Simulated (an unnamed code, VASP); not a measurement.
# CoTe2 in two plane-wave programs

One calculation is typed for both programs; each brings its own data sets. How far apart do they land? The two relaxations start from unlike cells of this crystal (the structure described is the unnamed code's start), so only their ends are compared.

Main program and level: unnamed code; plane waves, with VASP 6.6.1 beside it; PBE with D3(BJ).

## Step 1: The structure

Symmetry: P-3m1, No. 164, trigonal system. The conventional cell has a = 3.757 Å, b = 3.757 Å, c = 5.628 Å, α = 90.00°, β = 90.00°, γ = 120.00°. Nearest to Co lie 6 Te at 2.54 Å. Nearest to Te lie 3 Co at 2.54 Å. Farther neighbours and most contacts between anions are not listed.

Coordinates:

```xyz
3
Lattice="3.7574 0.0000 0.0000 -1.8787 3.2540 0.0000 0.0000 0.0000 5.6278" Properties=species:S:1:pos:R:3 pbc="T T T"
Co    0.0000    0.0000    0.0000
Te    1.8787    1.0847    4.3031
Te    0.0000    2.1693    1.3247
```

## Step 2: VASP: relaxation of cell and atoms, PBE with D3(BJ)

The relaxed volume is the usual yardstick between codes: in a stiff, nearly cubic crystal its relative difference is about their pressure difference at one cell divided by the bulk modulus.

Lines of VASP's logs that name or quote its potential files are left out.

INCAR reads:

```
SYSTEM = CoTe2
PREC = Accurate
ENCUT = 600
EDIFF = 1E-07
NELM = 120
ISMEAR = 0
SIGMA = 0.1
LREAL = .FALSE.
ALGO = Normal
GGA = PE
IVDW = 12
NBANDS = 16
LASPH = .TRUE.
LORBIT = 11
LWAVE = .FALSE.
LCHARG = .FALSE.
ISIF = 3
IBRION = 2
NSW = 80
EDIFFG = -0.005
GGA_COMPAT = .FALSE.
NELMIN = 4
KPAR = 2
```

POSCAR reads:

```
CoTe2
1.0
    3.7390172881      0.0000000000      0.0000000000
   -1.8695086440      3.2380840126      0.0000000000
    0.0000000000      0.0000000000      5.3381908452
Co Te
1 2
Direct
    0.0000000000      0.0000000000      0.0000000000
    0.6666666667      0.3333333333      0.7528147871
    0.3333333333      0.6666666667      0.2471852129
```

KPOINTS reads:

```
Automatic mesh
0
Gamma
12 12 6
0 0 0
```

PAW data sets: Co and Te (PBE family, release 64).

On the command line:

```console
$ mpirun -np 2 vasp_std
```

Numbers of over 12 decimals in the logs are rounded to 6 here.

Log:

```text
[banner, memory and clock lines left out]
running    2 mpi-ranks, on    1 nodes
 distrk:  each k-point on    1 cores,    2 groups
 distr:  one band on    1 cores,    1 groups

 POSCAR found type information on POSCAR CoTe
 POSCAR found :  2 types and       3 ions
 LDA part: xc-table for (Slater+PW92), standard interpolation
 POSCAR, INCAR and KPOINTS ok, starting setup
 FFT: planning ... GRIDC
 FFT: planning ... GRID_SOFT
 FFT: planning ... GRID
 WAVECAR not read
 entering main loop
       N       E                     dE             d eps       ncg     rms          rms(c)
DAV:   1     0.113487881049E+03    0.11349E+03   -0.90978E+03  3200   0.130E+03
DAV:   2    -0.710056183078E+01   -0.12059E+03   -0.11579E+03  3464   0.247E+02
DAV:   3    -0.144280185507E+02   -0.73275E+01   -0.71562E+01  4240   0.677E+01
DAV:   4    -0.145934656024E+02   -0.16545E+00   -0.16530E+00  4216   0.994E+00
DAV:   5    -0.145972969591E+02   -0.38314E-02   -0.38312E-02  4424   0.145E+00    0.127E+01
DAV:   6    -0.177655973064E+02   -0.31683E+01   -0.20540E+01  3320   0.831E+01    0.177E+01
DAV:   7    -0.138815233307E+02    0.38841E+01   -0.91517E+00  3984   0.733E+01    0.432E+00
DAV:   8    -0.139277660083E+02   -0.46243E-01   -0.99035E-01  3936   0.733E+00    0.252E+00
DAV:   9    -0.138850465247E+02    0.42719E-01   -0.15654E-01  3696   0.676E+00    0.109E+00
DAV:  10    -0.138855517704E+02   -0.50525E-03   -0.52228E-03  4144   0.571E-01    0.999E-01
DAV:  11    -0.138855219047E+02    0.29866E-04   -0.50028E-04  3752   0.173E-01    0.331E-01
DAV:  12    -0.138851404598E+02    0.38144E-03   -0.87753E-04  4784   0.367E-01    0.133E-01
DAV:  13    -0.138851362081E+02    0.42517E-05   -0.14037E-04  3504   0.752E-02    0.127E-01
DAV:  14    -0.138851345172E+02    0.16909E-05   -0.49972E-06  4912   0.232E-02    0.807E-02
DAV:  15    -0.138851360691E+02   -0.15518E-05   -0.19740E-05  3864   0.495E-02    0.130E-02
DAV:  16    -0.138851358101E+02    0.25892E-06   -0.11947E-06  4264   0.936E-03    0.115E-02
DAV:  17    -0.138851353425E+02    0.46767E-06   -0.12336E-07  2696   0.373E-03    0.555E-03
DAV:  18    -0.138851352520E+02    0.90459E-07   -0.18868E-07  2760   0.470E-03
   1 F= -.15364160E+02 E0= -.15360304E+02  d E =-.153642E+02
[... from here on, the cycles between the ionic steps are left out ...]
   2 F= -.15364165E+02 E0= -.15360313E+02  d E =-.523345E-05
   3 F= -.15364068E+02 E0= -.15360228E+02  d E =0.924588E-04
   4 F= -.15364158E+02 E0= -.15360309E+02  d E =0.239251E-05
   5 F= -.15364163E+02 E0= -.15360312E+02  d E =-.254056E-05
   6 F= -.15364164E+02 E0= -.15360313E+02  d E =-.420467E-05
   7 F= -.15364165E+02 E0= -.15360313E+02  d E =-.450386E-05
   8 F= -.15364165E+02 E0= -.15360313E+02  d E =-.480000E-05
   9 F= -.15364165E+02 E0= -.15360313E+02  d E =-.492843E-05
 curvature:  -0.03 expect dE=-0.675E-06 dE for cont linesearch -0.155E-06
 ZBRENT: accuracy reached
 trial: gam= 0.00000 g(F)=  0.697E-05 g(S)=  0.143E-04 ort =-0.867E-05 (trialstep = 0.732E+00)
 search vector abs. value=  0.212E-04
 bond charge predicted
       N       E                     dE             d eps       ncg     rms          rms(c)
DAV:   1    -0.138848486979E+02   -0.92003E-03   -0.10448E-03  3344   0.456E-01    0.808E-02
DAV:   2    -0.138853173739E+02   -0.46868E-03   -0.27736E-03  3520   0.950E-01    0.209E-01
DAV:   3    -0.138847812963E+02    0.53608E-03   -0.16820E-03  3512   0.758E-01    0.193E-02
DAV:   4    -0.138847784808E+02    0.28155E-05   -0.49040E-05  3352   0.435E-02    0.119E-02
DAV:   5    -0.138847769850E+02    0.14959E-05   -0.30176E-06  4368   0.284E-02    0.698E-03
DAV:   6    -0.138847769028E+02    0.82175E-07   -0.17818E-07  2344   0.552E-03
  10 F= -.15364166E+02 E0= -.15360307E+02  d E =-.116084E-05
 trial-energy change:   -0.000001  1 .order   -0.000012   -0.000016   -0.000008
 step:   1.5997(harm=  1.5997)  dis= 0.00066  next Energy=   -15.364182 (dE=-0.170E-04)
 reached required accuracy - stopping structural energy minimisation
```

Hardware: 2 MPI ranks of Intel Xeon Platinum 8259CL at 2.50GHz (Skylake/Cascade Lake), shared host.

From OUTCAR (step 2):

```text
ion  position               nearest neighbor table
   1  0.000  0.000  0.000-   2 2.53   3 2.53   2 2.53   3 2.53   2 2.53   3 2.53
   2  0.667  0.333  0.753-   1 2.53   1 2.53   1 2.53   3 3.41   3 3.41   3 3.41   3 3.46   3 3.46
                             3 3.46
   3  0.333  0.667  0.247-   1 2.53   1 2.53   1 2.53   2 3.41   2 3.41   2 3.41   2 3.46   2 3.46
                             2 3.46

  LATTYP: Found a hexagonal cell.
 ALAT       =     3.7390172881
 C/A-ratio  =     1.4276988936

 Subroutine GETGRP returns: Found 12 space group operations
 (whereof 12 operations were pure point group operations)

The static configuration has the point symmetry D_3d.

 Found    100 irreducible k-points:

   k-points           NKPTS =    100   k-points in BZ     NKDIM =    100   number of bands    NBANDS=     16

   dimension x,y,z NGX =    30 NGY =   30 NGZ =   48
   dimension x,y,z NGXF=    60 NGYF=   60 NGZF=   96

   ENCUT  =  600.0 eV  44.10 Ry    6.64 a.u.   7.47  7.47 10.66*2*pi/ulx,y,z

   NELECT =      21.0000    total number of electrons

 k-points in reciprocal lattice and weights: Automatic mesh
   0.00000000  0.00000000  0.00000000       0.001
   0.08333333 -0.00000000  0.00000000       0.007
   0.16666667  0.00000000  0.00000000       0.007
   0.25000000  0.00000000  0.00000000       0.007
   0.33333333  0.00000000  0.00000000       0.007
   0.41666667  0.00000000  0.00000000       0.007
   0.50000000  0.00000000  0.00000000       0.003
   0.08333333  0.08333333  0.00000000       0.007
   0.16666667  0.08333333  0.00000000       0.014
[...]
0.33333333  0.25000000  0.50000000       0.014
   0.33333333  0.33333333  0.50000000       0.002

 Edisp (eV)   -1.48024

 average (electrostatic) potential at core
       1 -79.4439       2 -86.0764       3 -86.0764

 E-fermi :   8.7457

 k-point     1 :       0.0000    0.0000    0.0000
  band No.  band energies     occupation
    ...
      4       5.5755      2.00000
      5       5.5755      2.00000
      6       7.3798      2.00000
      7       7.3798      2.00000
      8       7.8623      2.00000
      9       9.5628      0.00000
     10       9.5628      0.00000
     11      10.6894      0.00000
     12      10.6894      0.00000
     13      11.3504      0.00000
    ...

 k-point     2 :       0.0833   -0.0000    0.0000
  band No.  band energies     occupation
    ...
      4       5.4629      2.00000
      5       5.5925      2.00000
      6       7.2788      2.00000
      7       7.3192      2.00000
      8       7.8025      2.00000
      9       8.9709      0.00145
     10       9.2769      0.00000
     11      10.3172      0.00000
     12      10.8964      0.00000
     13      11.3674      0.00000
    ...

 k-point     3 :       0.1667    0.0000    0.0000
  band No.  band energies     occupation
    ...
      6       6.7618      2.00000
      7       7.1509      2.00000
      8       7.6147      2.00000
      9       8.2882      2.00000
     10       8.7670      0.76294
     11       9.5565      0.00000
     12      11.1912      0.00000
     13      11.2540      0.00000
     14      13.8179      0.00000
     15      15.5662      0.00000
    ...

 Edisp (eV)   -1.47939

  Total       0.01383     0.01383     0.01372     0.00000     0.00000     0.00000
  in kB       0.34301     0.34301     0.34019     0.00000     0.00000     0.00000
  external pressure =        0.34 kB  Pullay stress =        0.00 kB

  energy-cutoff  :      600.00
  volume of cell :       64.62
      direct lattice vectors                 reciprocal lattice vectors
     3.738970529 -0.000000000 -0.000000000     0.267453298  0.154414231 -0.000000000
    -1.869485264  3.238043518  0.000000000     0.000000000  0.308828462 -0.000000000
     0.000000000  0.000000000  5.337093740     0.000000000 -0.000000000  0.187367891

 POSITION                                       TOTAL-FORCE (eV/Angst)
 -----------------------------------------------------------------------------------
      0.00000     -0.00000     -0.00000         0.000000      0.000000     -0.000000
      1.86949      1.07935      4.01731        -0.000000      0.000000     -0.000641
     -0.00000      2.15870      1.31979         0.000000     -0.000000      0.000641
 -----------------------------------------------------------------------------------
    total drift:                               -0.000000     -0.000000      0.000000

  FREE ENERGIE OF THE ION-ELECTRON SYSTEM (eV)
  ---------------------------------------------------
  free  energy   TOTEN  =       -15.3641662403 eV

  energy  without entropy=      -15.3564486803  energy(sigma->0) =      -15.36030746

 reached required accuracy - stopping structural energy minimisation

 total charge
# of ion       s       p       d       tot
------------------------------------------
    1        0.427   0.499   7.486   8.412
    2        1.392   1.897   0.073   3.362
    3        1.392   1.897   0.073   3.362
--------------------------------------------------
tot          3.210   4.293   7.632  15.136

[... 3 further parts left out ...]
```

CONTCAR:

```
CoTe2
   1.00000000000000
     3.7389705290064050   -0.0000000000000007   -0.0000000000000000
    -1.8694852644532038    3.2380435180349720    0.0000000000000000
     0.0000000000000000    0.0000000000000000    5.3370937403144465
  Co              Te
     1     2
Direct
     0.0000000000000000    0.0000000000000000    0.0000000000000000
     0.6666666667000030    0.3333333332999970    0.7527141891560210
     0.3333333332999970    0.6666666667000030    0.2472858108439790
```

This run has no spin polarisation, so a moment on Co, if there is one, isn't seen. Its electron count is odd, so without a moment it is a metal by construction.

## Step 3: unnamed code: relaxation of cell and atoms, PBE with D3(BJ)

The unnamed code runs on its default PAW (the set named soft_2) files.

Its own start cell and the same functional, mesh and smearing now go to the unnamed code, which takes its cutoff from its data sets.

input.yaml reads:

```yaml
crystal:
  lattice:
    - [3.7573615681, 0.0, 0.0]
    - [-1.878680784, 3.2539705691, 0.0]
    - [0.0, 0.0, 5.627757179]
  atoms:
    - { symbol: Co, position: [0.0, 0.0, 0.0] }
    - { symbol: Te, position: [0.66666667, 0.33333333, 0.76462043] }
    - { symbol: Te, position: [0.33333333, 0.66666667, 0.23537957] }
kpoints:
  mp_grid: { grid: [12, 12, 6] }
hamiltonian:
  xc: pbe
  dispersion: d3bj
scf:
  occupations: { method: gaussian, width: 0.1 }
output:
  forces: true
  stress: true
  eigenvalues: true
relax:
  adjacent_minimum: "off"
  f_tol: 0.005
  max_steps: 60
  cell: { stress_tol: 0.03 }
```

On the command line:

```console
$ dft run input.yaml --threads 4 --pin off --max-ram 8192MiB --backend cpu --events-out ev --progress --plain --runs-dir out
```

Log:

```text
Engine: dft, x86_64-unknown-linux-gnu
Pseudopotentials: kind: paw
Pseudopotential: Co, paw, valence charge 17, recommended cutoff 420 eV (normal), Co.paw
Pseudopotential: Te, paw, valence charge 16, recommended cutoff 420 eV (normal), Te.paw
Functional definition: PBE
  parameter kappa = 0.804
  parameter beta = 0.066725
  exchange = pbe_x(kappa = kappa, mu = beta*pi^2/3)
  correlation = pbe_c(beta = beta)
Crystal: 3 atoms, lattice volume = 68.807 Å³
Basis set: ecut = 420 eV, 1375 PW (Γ), exchange–correlation on 54×54×80 points (8 copies of the dense FFT grid, shifted against one another)
Bands: 30, of which v1, the nominal top of the filled ones, is band 25 counted from 1 (24 counted from 0)
Symmetry: 12 space group operations
Space group: P-3m1 (ITA 164), of the structure as read, at distance tolerance 4.1e-5 Å
k-points: 100 of 864
Non-local potential: Co, projectors of the file, l = 0: 3, l = 1: 2, l = 2: 3, l = 3: 1
Non-local potential: Te, projectors of the file, l = 0: 2, l = 1: 2, l = 2: 2, l = 3: 2
PAW form: soft (Blöchl's): semilocal exchange-correlation on the pseudo side does not see the compensation charge
PAW one-centre angular grid: Co, 590 points (default); XC on 64 Gauss nodes
PAW one-centre angular grid: Te, 590 points (default); XC on 64 Gauss nodes
Initial density: superposition of atomic densities (neutral atoms: chi_scale 0, normalization atom), corrected by the library's trained network
Initial wavefunctions: pseudopotential atomic-orbital guess
Functional: x = pbe(κ = 0.804, μ = 0.219515), c = pbe(β = 0.066725)
SCF iter   1: F=—  HF=-19088.033985 eV  |F-HF|=—  |Δ(HF+E_count)|=         —  Δρ=8.13e-3  dr2=3.54e-2  ethr=1.77e-3  ⟨swp⟩=6.1  Hψ=12681  notcnv=0
preconditioner: auto → LDOS  [metal: Δε(μ)=0.033 eV  Ē_g=8.159 eV  σ=0.100 eV  W_gap=0.18  n_scr=22 (ndim 8)  ℏωp=20.5 eV  f_vac=0.021  D(μ)=1.30/eV (n_scr^D=2)  β→1.0]
SCF iter   2: F=—  HF=-19088.037877 eV  |F-HF|=—  |Δ(HF+E_count)|=   3.89e-3  Δρ=1.24e-2  dr2=6.90e-2  ethr=7.23e-5  ⟨swp⟩=2.0  Hψ=6234  notcnv=0  defer=48
SCF iter   3: F=—  HF=-19088.032901 eV  |F-HF|=—  |Δ(HF+E_count)|=   4.98e-3  Δρ=3.68e-3  dr2=6.49e-3  ethr=7.23e-5  ⟨swp⟩=2.0  Hψ=3908  notcnv=0  defer=50
SCF iter   4: F=—  HF=-19088.032272 eV  |F-HF|=—  |Δ(HF+E_count)|=   6.29e-4  Δρ=7.60e-4  dr2=2.70e-4  ethr=1.32e-5  ⟨swp⟩=1.6  Hψ=2958  notcnv=0  defer=50
SCF iter   5: F=—  HF=-19088.032258 eV  |F-HF|=—  |Δ(HF+E_count)|=   1.44e-5  Δρ=5.82e-5  dr2=2.09e-6  ethr=5.50e-7  ⟨swp⟩=2.0  Hψ=3437  notcnv=0  defer=50
SCF iter   6: F=—  HF=-19088.032255 eV  |F-HF|=—  |Δ(HF+E_count)|=   2.16e-6  Δρ=4.50e-5  dr2=9.30e-7  ethr=4.27e-9  ⟨swp⟩=3.0  Hψ=5786  notcnv=0  defer=50
SCF iter   7: F=-19088.032255 eV  HF=-19088.032255 eV  |F-HF|=1.75e-8  |Δ(HF+E_count)|=   7.08e-8  Δρ=5.36e-6  dr2=2.40e-8  ethr=2.04e-10  ⟨swp⟩=7.7  Hψ=14250  notcnv=0
SCF 1 converged in 7 iterations: F = -19088.032255 eV  dr2 = 2.40e-8
  greatest PAW one-centre occupation: 1.000 electrons in one spin orbital (limit 2), on the Co atom at site 0 (counted from 0), in its partial waves of l = 1
relax step   1: F+E_penalty+E_count = -19088.03225537 eV  Δ(F+E_penalty+E_count) = +0.000e0 eV  max|allowed force component| = 1.150e-1 eV/Å  Δτ_max = 0.0000 Å  P = -2.042 GPa  Ω = 68.807 Å³  (7 SCF iters, dr2 threshold 1.00e-7 eV, accepted)
[...]
relax step   5: F+E_penalty+E_count = -19088.07466389 eV  Δ(F+E_penalty+E_count) = -3.092e-3 eV  max|allowed force component| = 2.471e-2 eV/Å  Δτ_max = 0.0132 Å  P = +0.182 GPa  Ω = 64.757 Å³  energy of the carried Pulay correction = +1.272e-3 eV  (6 SCF iters, dr2 threshold 3.00e-7 eV, accepted)
[...]
relax step   6: F+E_penalty+E_count = -19088.07487833 eV  Δ(F+E_penalty+E_count) = -2.144e-4 eV  max|allowed force component| = 2.755e-4 eV/Å  Δτ_max = 0.0025 Å  P = -0.001 GPa  Ω = 64.774 Å³  energy of the carried Pulay correction = +1.267e-3 eV  (6 SCF iters, dr2 threshold 1.80e-7 eV, accepted)
[...]
relax step   7: F+E_penalty+E_count = -19088.07373371 eV  Δ(F+E_penalty+E_count) = +1.145e-3 eV  max|allowed force component| = 2.925e-4 eV/Å  Δτ_max = 0.0000 Å  P = -0.004 GPa  Ω = 64.774 Å³  stress off target by 1.35e-2 GPa  SCF on the basis re-selected at this cell (its energy is not comparable with the rows above)  (8 SCF iters)
basis re-selected at this cell: Δ(F+E_penalty+E_count) = +1.145e-3 eV, ΔP = -0.003 GPa vs the last step (what re-selecting the basis moved, of the pressure what is left beyond the Pulay correction that the steps carried, after the strain that the cell walked since its last selection, with what the two solves' SCF thresholds leave and, on support functions, any second-order correction that the steps lacked; it is no measure of the basis error at this ecutwfc). The dense FFT grid was sized anew with the basis: this SCF ran on 27×27×36 points, the steps before it on 27×27×40, so part of this shift can come from that change (see relax.cell in the input reference). [rest of the remark cut]
SCF converged after 8 iterations
Free energy (F): -19088.073734 eV
Harris-Foulkes:  -19088.073734 eV  (|F-HF|=0.00e0)
Internal energy: -19088.065933 eV  (E = F + TS)
E sigma→0 (E₀):  -19088.069833 eV
Entropy (-TS):   -0.007801 eV (-2.600 meV/atom)
Fermi energy:    13.063597 eV
--- Per-component energies (eV) ---
  E_band       = -727.751601
  E_kinetic    = 820.205955
  E_local      = -6151.012794  (includes V_loc(G=0)·N_el)
  E_nonlocal   = -162.127526
  E_hartree    = 3218.075066
  E_xc         = -409.083691
  E_vxc        = -415.655741  (∫ρ·V_xc dr)
  E_paw        = -10843.703378  (= ΣΔE_a)
  E_vpaw       = -1255.311393  (= ΣTr[D̂ρ^β])
  E_aug_tail   = -0.000265  (compensation charges beyond the density's cutoff)
  E_ewald      = -5558.943183
  E_disp       = -1.476117  (pairwise vdW)
  E_smearing   = -0.007801  (= −TS)
  E_closure    = -0.000000  (closes the sum)
  Σ components = -19088.073734   (vs F -19088.073734, Δ=0.00e0)
--- Forces (eV/Å), atoms counted from 1 ---
  atom   1  Co     0.00000000    -0.00000000     0.00000000
  atom   2  Te     0.00000000     0.00000000    -0.00029249
  atom   3  Te     0.00000000    -0.00000000     0.00029249
  max |Σ_I F_I| component: 5.78e-19 eV/Å
--- Stress (GPa, compression-positive) ---
        0.001107      -0.000000       0.000000
       -0.000000       0.001107      -0.000000
        0.000000       0.000000      -0.013479
  P = ⅓ Tr σ = -0.0038 GPa (-0.038 kbar)
--- Band table (eV; the first three rows and the last of 100) ---
  k-point 0: bands = [... 21 lower, 12.1888, 13.8675, 13.8675, 15.0202, 15.0202, 15.6457, 17.2645, 19.8659, ... 1 higher]
  k-point 1: bands = [... 21 lower, 12.1554, 13.7045, 13.7045, 14.9718, 15.2219, 15.2219, 17.4021, 19.8418, ... 1 higher]
  k-point 2: bands = [... 21 lower, 11.9272, 13.4491, 13.4491, 13.6738, 15.5705, 15.5705, 17.8175, 19.4137, ... 1 higher]
  k-point 99: bands = [... 21 lower, 11.1325, 11.8713, 12.2373, 12.2373, 15.6604, 15.6604, 20.0295, 20.0295, ... 1 higher]
--- Relaxed structure (6 steps of the walk, 6 accepted, 1 SCFs on fresh bases) ---
  F+E_penalty+E_count = -19088.07373371 eV   max|allowed force component| = 2.925e-4 eV/Å   (the final SCF, on the basis selected at the relaxed cell)
  cell:  # Å, volume = 64.7745 Å³
    - [3.740539, -2.8738311311260936e-11, 0]
    - [-1.870269, 3.239402, 0]
    - [0, 0, 5.345704]
  atoms:
    - { symbol: Co, position: [0, 0, 1.746717099643703e-18] }
    - { symbol: Te, position: [0.666667, 0.333333, 0.752915] }
    - { symbol: Te, position: [0.333333, 0.666667, 0.247085] }
```

Run time: 12 s. Hardware: 4 threads of Intel Xeon 6975P-C (Granite Rapids), shared host; peak memory 0.59 GiB.

## Step 4: Differences

Known differences besides the potentials themselves: the data sets hold 49 valence electrons in the unnamed code (on its default PAW (the set named soft_2) files) and 21 in VASP; the cutoff is 420 eV in the unnamed code and 600 eV in VASP; the unnamed code adds a Pulay correction to the stress that steers its cell, VASP none. Total energies have different zeros and are not compared.

Compared:

```csv
quantity,unnamed code,VASP,difference
volume (Å³),64.77,64.62,+0.25 %
"edge a after relaxation, in the typed setting (Å)",3.740,3.739,+0.04 %
"edge c after relaxation, in the typed setting (Å)",5.346,5.337,+0.16 %
```

## Step 5: Outcome

| Item | Value |
| --- | --- |
| difference in volume (relaxation of cell and atoms, PBE with D3(BJ)) | 0.25 % |

**Reading.** The difference in volume is 0.25 % (relaxation of cell and atoms, PBE with D3(BJ)), within the 1.2 % picked in this series as the mark of a large difference, as far as the stopping tolerances let one tell. The data sets hold unlike numbers of valence electrons (49 in the unnamed code and 21 in VASP), so part of the differences may come from the potentials. 4 further pairs of this series are not shown here. How closely two codes agree says nothing of how well the functional describes the real material.

[Lines on the potential files, build, host, timing and source positions are cut from VASP's logs without a mark.]

[Logs are printed without paths, hosts, clocks, repeated set-up lines and the standing remarks that a program may print on its own settings, such as how far it seeks lower states.]

[Hosts, paths, dates, database ids (printed as entryN), source tags and the programs' standing remarks are cut or masked in the printed files.]

[VASP runs that did not converge can be left out without a line of their own.]
